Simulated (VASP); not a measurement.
# HgPt3 (Pm-3m) in VASP: notebook

HgPt3 is run at these levels: PBEsol+D3(BJ); tasks: single point.

Program: VASP 6.6.1. These are calculated values, not measurements. Logs are shortened: lines on timing, memory, paths and dates and some standing lists are left out, and cuts for length are marked.

**1. The cell of the first run**

The structure is cubic, space group Pm-3m (No. 221). The conventional cell has a = 4.073 Å, b = 4.073 Å, c = 4.073 Å, α = 90.00°, β = 90.00°, γ = 90.00°. Hg (site symmetry m-3m) has 12 Pt at 2.88 Å within 3.8 Å. Pt (site symmetry 4/mmm) has 4 Hg at 2.88 Å and 8 Pt at 2.88 Å within 3.8 Å.

**2. Single point, PBEsol+D3(BJ)**

The input, INCAR:

```
PREC = Accurate
ENCUT = 500
EDIFF = 1E-6
ISMEAR = 1
SIGMA = 0.1
LREAL = F
LASPH = T
NELM = 120
ALGO = Normal
ISIF = 2
LWAVE = F
LCHARG = F
GGA = PS
IVDW = 12
NBANDS = 29
GGA_COMPAT = F
```

The input, KPOINTS:

```
Automatic mesh
0
Gamma
  6 6 6
```

The input, POSCAR:

```
HgPt3
1.0
    4.0726000000      0.0000000000      0.0000000000
    0.0000000000      4.0726000000      0.0000000000
    0.0000000000      0.0000000000      4.0726000000
Hg Pt
1 3
Direct
    0.0000000000      0.0000000000      0.0000000000
    0.0000000000      0.5000000000      0.5000000000
    0.5000000000      0.5000000000      0.0000000000
    0.5000000000      0.0000000000      0.5000000000
```

Potentials or basis: VASP PAW PBE potentials, release 64 (Hg, Pt).

On the command line:

```
> cat potpaw_PBE.64/Hg/POTCAR potpaw_PBE.64/Pt/POTCAR > POTCAR
> mpirun -np 1 vasp_std > vasp.out
```

OUTCAR:

```text
PREC = Accurate
   ENCUT = 500
   EDIFF = 1E-6
   ISMEAR = 1
   LREAL = F
   LASPH = T
   NELM = 120
   ISIF = 2
   GGA = PS
   IVDW = 12
 IVDW          = 12

 ion  position               nearest neighbor table
   1  0.000  0.000  0.000-   2 2.88   3 2.88   4 2.88   2 2.88   4 2.88   2 2.88   3 2.88   2 2.88
                             3 2.88   4 2.88   4 2.88   3 2.88
   2  0.000  0.500  0.500-   1 2.88   3 2.88   4 2.88   1 2.88   3 2.88   1 2.88   4 2.88   1 2.88
                             3 2.88   4 2.88   3 2.88   4 2.88
   3  0.500  0.500  0.000-   1 2.88   2 2.88   4 2.88   2 2.88   4 2.88   1 2.88   4 2.88   4 2.88
                             1 2.88   2 2.88   2 2.88   1 2.88
   4  0.500  0.000  0.500-   1 2.88   2 2.88   3 2.88   1 2.88   3 2.88   2 2.88   3 2.88   3 2.88
                             1 2.88   2 2.88   1 2.88   2 2.88

  LATTYP: Found a simple cubic cell.
 ALAT       =     4.0726000000

  Lattice vectors:

 A1 = (   4.0726000000,   0.0000000000,   0.0000000000)
 A2 = (   0.0000000000,   4.0726000000,   0.0000000000)
 A3 = (   0.0000000000,   0.0000000000,   4.0726000000)

Analysis of symmetry for initial positions (statically):
=====================================================================
 Subroutine PRICEL returns:
 Original cell was already a primitive cell.

 Routine SETGRP: Setting up the symmetry group for a
 simple cubic supercell.

 Subroutine GETGRP returns: Found 48 space group operations
 (whereof 48 operations were pure point group operations)
 out of a pool of 48 trial point group operations.

The static configuration has the point symmetry O_h .

Analysis of symmetry for dynamics (positions and initial velocities):
=====================================================================
 Subroutine PRICEL returns:
 Original cell was already a primitive cell.

 Routine SETGRP: Setting up the symmetry group for a
 simple cubic supercell.

 Subroutine GETGRP returns: Found 48 space group operations
 (whereof 48 operations were pure point group operations)
 out of a pool of 48 trial point group operations.

The dynamic configuration has the point symmetry O_h .

 Subroutine INISYM returns: Found 48 space group operations
 (whereof 48 operations are pure point group operations),
 and found     1 'primitive' translations

----------------------------------------------------------------------------------------

                                     Primitive cell

  volume of cell :      67.5484

  direct lattice vectors                    reciprocal lattice vectors
     4.072600000  0.000000000  0.000000000     0.245543388  0.000000000  0.000000000
     0.000000000  4.072600000  0.000000000     0.000000000  0.245543388  0.000000000
     0.000000000  0.000000000  4.072600000     0.000000000  0.000000000  0.245543388

  length of vectors
     4.072600000  4.072600000  4.072600000     0.245543388  0.245543388  0.245543388

  position of ions in fractional coordinates (direct lattice)
     0.000000000  0.000000000  0.000000000
     0.000000000  0.500000000  0.500000000
     0.500000000  0.500000000  0.000000000
     0.500000000  0.000000000  0.500000000

  ion indices of the primitive-cell ions
   primitive index   ion index
                 1           1
                 2           2
                 3           3
                 4           4

----------------------------------------------------------------------------------------

 KPOINTS: Automatic mesh

Automatic generation of k-mesh.
 Grid dimensions read from file:
 generate k-points for:    6    6    6

 Generating k-lattice:

  Cartesian coordinates                     Fractional coordinates (reciprocal lattice)
     0.040923898  0.000000000  0.000000000     0.166666667  0.000000000  0.000000000
     0.000000000  0.040923898  0.000000000     0.000000000  0.166666667  0.000000000
     0.000000000  0.000000000  0.040923898     0.000000000  0.000000000  0.166666667

  Length of vectors
     0.040923898  0.040923898  0.040923898

  Shift w.r.t. Gamma in fractional coordinates (k-lattice)
     0.000000000  0.000000000  0.000000000

 Subroutine IBZKPT returns following result:
 ===========================================

 Found     20 irreducible k-points:

 Following reciprocal coordinates:
            Coordinates               Weight
  0.000000  0.000000  0.000000      1.000000
  0.166667  0.000000  0.000000      6.000000
  0.333333  0.000000  0.000000      6.000000
  0.500000  0.000000  0.000000      3.000000
  0.166667  0.166667  0.000000     12.000000
  0.333333  0.166667  0.000000     24.000000
[... 12 lines left out ...]
  0.500000  0.500000  0.333333      6.000000
  0.500000  0.500000  0.500000      1.000000
   k-points           NKPTS =     20   k-points in BZ     NKDIM =     20   number of bands    NBANDS=     29
   number of dos      NEDOS =    301   number of ions     NIONS =      4
   total plane-waves  NPLWV =  27000
   dimension x,y,z NGX =    30 NGY =   30 NGZ =   30
   dimension x,y,z NGXF=    60 NGYF=   60 NGZF=   60
   ions per type =               1   3
   NGX,Y,Z   is equivalent  to a cutoff of  12.25, 12.25, 12.25 a.u.
   NGXF,Y,Z  is equivalent  to a cutoff of  24.49, 24.49, 24.49 a.u.
 SYSTEM =  unknown system
   PREC   = accura    normal or accurate (medium, high low for compatibility)
   ISTART =      0    job   : 0-new  1-cont  2-samecut
   ICHARG =      2    charge: 1-file 2-atom 10-const
   ISPIN  =      1    spin polarized calculation?
   LNONCOLLINEAR =      F non collinear calculations
   LSORBIT =      F    spin-orbit coupling
   LASPH  =      T    aspherical Exc in radial PAW
   ENCUT  =  500.0 eV  36.75 Ry    6.06 a.u.   7.43  7.43  7.43*2*pi/ulx,y,z
   NELM   =    120;   NELMIN=  2; NELMDL= -5     # of ELM steps
   EDIFF  = 0.1E-05   stopping-criterion for ELM
   LREAL  =      F    real-space projection
   EDIFFG = 0.1E-04   stopping-criterion for IOM
   NSW    =      0    number of steps for IOM
   IBRION =     -1    ionic relax: 0-MD 1-quasi-New 2-CG
   NFREE  =      0    steps in history (QN), initial steepest desc. (CG)
   ISIF   =      2    stress and relaxation
   ISYM   =      2    0-nonsym 1-usesym 2-fastsym
   POTIM  = 0.5000    time-step for ionic-motion
   TEBEG  =    0.0;   TEEND  =   0.0 temperature during run
   PSTRESS=    0.0 pullay stress
   NELECT =      42.0000    total number of electrons
   NUPDOWN=      -1.0000    fix difference up-down
   EMIN   =  10.00;   EMAX   =-10.00  energy-range for DOS
   EFERMI =   0.00;   METHOD = LEGACY
   ISMEAR =     1;   SIGMA  =   0.10  broadening in eV -4-tet -1-fermi 0-gaus
   EFERMI_NEDOS =   21; number of points for ismear=-14 and -15
   IALGO  =     38    algorithm
   IMIX   =      4    mixing-type and parameters
     AMIX     =   0.40;   BMIX     =  1.00
     AMIX_MAG =   1.60;   BMIX_MAG =  1.00
  volume/ion in A,a.u.               =      16.89       113.96
  Fermi-wavevector in a.u.,A,eV,Ry     =   1.397289  2.640493 26.564231  1.952416
  Thomas-Fermi vector in A             =   2.520560
   LORBIT       =      0    0 simple, 1 ext, 2 COOP (PROOUT), +10 PAW based schemes
   GGA     = PS    functional components
   LHFCALC =     F    Hartree Fock is set to
   AEXX    =    0.0000 exact exchange contribution
   IVDW    =    12    specifies the selected vdW correction
   LEPSILON=     F    determine dielectric tensor
   LRPA    =     F    only Hartree local field effects (RPA)
 non-spin polarized calculation
 Methfessel and Paxton  Order N= 1 SIGMA  =   0.10
  energy-cutoff  :      500.00
  volume of cell :       67.55
 maximum number of plane-waves:      1743
 NGX is ok and might be reduce to    30
   NGX = 15   NGY = 15   NGZ = 15

 number of electron      41.9999987 magnetization

 Free energy of the ion-electron system (eV)
  ---------------------------------------------------
  ext. energy  EPLUGINS =         0.00000000
  ---------------------------------------------------
  free energy    TOTEN  =       -21.15271315 eV

  energy without entropy =      -21.15747443  energy(sigma->0) =      -21.15430025

 E-fermi :   7.9267     XC(G=0): -12.9546

 val. band max:        7.9043257786   @ k =   0.5000   0.5000   0.3333
 cond. band min:       7.9671913310   @ k =   0.5000   0.3333   0.3333
 fundamental gap:      0.0628655524
 Fermi energy:         7.9267099521

 k-point     1 :       0.0000    0.0000    0.0000
  band No.  band energies     occupation
      1      -1.7418      2.00000
      2       0.1503      2.00000
      3       0.1503      2.00000
      4       0.5300      2.00000
      5       0.5300      2.00000
      6       0.5300      2.00000
[... 21 lines left out ...]
     28      18.0524      0.00000
     29      18.0524      0.00000

 k-point     2 :       0.1667    0.0000    0.0000
  band No.  band energies     occupation
      1      -1.4173      2.00000
      2       0.2727      2.00000
      3       0.2936      2.00000
      4       0.5834      2.00000
      5       0.6408      2.00000
      6       0.6408      2.00000
[... 21 lines left out ...]
     28      17.9223      0.00000
     29      17.9223      0.00000

 k-point     3 :       0.3333    0.0000    0.0000
  band No.  band energies     occupation
      1      -0.5367      2.00000
      2       0.5341      2.00000
      3       0.6565      2.00000
      4       0.6985      2.00000
      5       0.9029      2.00000
      6       0.9029      2.00000
[... 21 lines left out ...]
     28      16.7379      0.00000
     29      18.0073      0.00000

 k-point     4 :       0.5000    0.0000    0.0000
  band No.  band energies     occupation
      1       0.1428      2.00000
      2       0.6743      2.00000
      3       0.7611      2.00000
      4       1.0646      2.00000
      5       1.0646      2.00000
      6       1.1811      2.00000
[... 21 lines left out ...]
     28      14.9953      0.00000
     29      17.8420      0.00000

 k-point     5 :       0.1667    0.1667    0.0000
  band No.  band energies     occupation
      1      -1.1095      2.00000
      2       0.3680      2.00000
      3       0.4276      2.00000
      4       0.6604      2.00000
      5       0.7092      2.00000
      6       0.7534      2.00000
[... 21 lines left out ...]
     28      17.0290      0.00000
     29      18.4311      0.00000
[... 382 lines left out ...]
     28      16.6862      0.00000
     29      21.9620      0.00000

 k-point    18 :       0.5000    0.3333    0.3333
  band No.  band energies     occupation
      1       0.3125      2.00000
      2       0.3519      2.00000
      3       0.3834      2.00000
      4       1.1969      2.00000
      5       1.2966      2.00000
      6       1.3587      2.00000
[... 21 lines left out ...]
     28      14.9619      0.00000
     29      22.3411      0.00000

 k-point    19 :       0.5000    0.5000    0.3333
  band No.  band energies     occupation
      1       0.2033      2.00000
      2       0.2840      2.00000
      3       0.2840      2.00000
      4       1.1247      2.00000
      5       1.2402      2.00000
      6       1.3646      2.00000
[... 21 lines left out ...]
     28      13.3953      0.00000
     29      22.3330      0.00000

 k-point    20 :       0.5000    0.5000    0.5000
  band No.  band energies     occupation
      1       0.1219      2.00000
      2       0.1219      2.00000
      3       0.1219      2.00000
      4       0.9565      2.00000
      5       1.3143      2.00000
      6       1.3143      2.00000
[... 21 lines left out ...]
     28      12.3918      0.00000
     29      22.2712      0.00000

------------------------ aborting loop because EDIFF is reached ----------------------------------------

 Edisp (eV)   -2.59818

 E8    (eV) :    -1.7738

  FORCE on cell =-STRESS in cart. coord.  units (eV):
  Direction    XX          YY          ZZ          XY          YZ          ZX
  --------------------------------------------------------------------------------------
  -------------------------------------------------------------------------------------
  Total      -6.90761    -6.90761    -6.90761     0.00000     0.00000     0.00000
  in kB    -163.84111  -163.84111  -163.84111     0.00000     0.00000     0.00000
  external pressure =     -163.84 kB  Pullay stress =        0.00 kB

 VOLUME and BASIS-vectors are now :
 -----------------------------------------------------------------------------
  energy-cutoff  :      500.00
  volume of cell :       67.55
      direct lattice vectors                 reciprocal lattice vectors
     4.072600000  0.000000000  0.000000000     0.245543388  0.000000000  0.000000000
     0.000000000  4.072600000  0.000000000     0.000000000  0.245543388  0.000000000
     0.000000000  0.000000000  4.072600000     0.000000000  0.000000000  0.245543388

 POSITION                                       TOTAL-FORCE (eV/Angst)
 -----------------------------------------------------------------------------------
      0.00000      0.00000      0.00000         0.000000      0.000000      0.000000
      0.00000      2.03630      2.03630         0.000000      0.000000      0.000000
      2.03630      2.03630      0.00000         0.000000      0.000000      0.000000
      2.03630      0.00000      2.03630         0.000000      0.000000      0.000000
 -----------------------------------------------------------------------------------
    total drift:                                0.000000      0.000000     -0.000000

  FREE ENERGIE OF THE ION-ELECTRON SYSTEM (eV)
  ---------------------------------------------------
  free  energy   TOTEN  =       -23.7508897461 eV

  energy  without entropy=      -23.7556510211  energy(sigma->0) =      -23.75247684
```

It took 51 s on 1 thread of Intel Xeon 8259CL, shared host; peak memory 0.2 GiB.

Results:

```
Free energy                : -23.7509 eV
Pressure                   : -16.4 GPa
Band gap on the k mesh     : zero (band 21 reaches 8.44 eV, above the bottom of band 22 at 7.72 eV)
Dispersion energy per atom : -0.650 eV
```

Caveat: three body term missing; the PAW data sets were made with another functional, which shifts forces and pressure a little; spin-orbit coupling is left out, which moves the levels of the heavy elements; pairwise dispersion overbinds metals, which lowers pressure and volume.

**3. Single point, PBEsol+D3(BJ)**

The input, INCAR:

```
PREC     = Accurate       # precision mode
ENCUT    = 500            # plane-wave cutoff, eV
EDIFF    = 1E-6           # SCF threshold, eV
ISMEAR   = 1              # smearing method
SIGMA    = 0.1            # smearing width, eV
LREAL    = False          # projectors in reciprocal space
LASPH    = True           # aspherical terms in the spheres
NELM     = 120            # most SCF steps
ALGO     = Normal         # electronic algorithm
ISIF     = 2              # what is computed and relaxed
LWAVE    = False          # write WAVECAR
LCHARG   = True           # write CHGCAR
GGA      = PS             # functional
IVDW     = 12             # dispersion correction
LELF     = True           # ELF
LVHAR    = True         
NBANDS   = 29             # bands
GGA_COMPAT= False
```

The input, KPOINTS:

```
Automatic mesh
0
Gamma
  7 7 7
```

POSCAR is that of step 2.

Potentials or basis: VASP PAW PBE potentials, release 64 (Hg, Pt).

On the command line:

```
> cat potpaw_PBE.64/Hg/POTCAR potpaw_PBE.64/Pt/POTCAR > POTCAR
> mpirun -np 1 vasp_std > vasp.out
```

It took 58 s on 1 thread of Intel Xeon 8259CL, shared host; peak memory 0.2 GiB.

The run converged. Its results:

```
Free energy                : -23.7520 eV
Pressure                   : -15.9 GPa
Band gap on the k mesh     : zero (band 21 reaches 8.49 eV, above the bottom of band 22 at 7.83 eV)
Dispersion energy per atom : -0.650 eV
```

Levels at points of the mesh, in eV from the Fermi level:
| k point | band 17 | band 18 | band 19 | band 20 | band 21 | band 22 | band 23 | band 24 | band 25 | band 26 |
| --- | --- | --- | --- | --- | --- | --- | --- | --- | --- | --- |
| (0.00, 0.00, 0.00) | -0.58 | 0.09 | 0.49 | 0.49 | 0.49 | 1.28 | 1.28 | 1.28 | 5.69 | 7.16 |

Caveat: three body term missing; the PAW data sets were made with another functional, which shifts forces and pressure a little; spin-orbit coupling is left out, which moves the levels of the heavy elements; pairwise dispersion overbinds metals, which lowers pressure and volume.
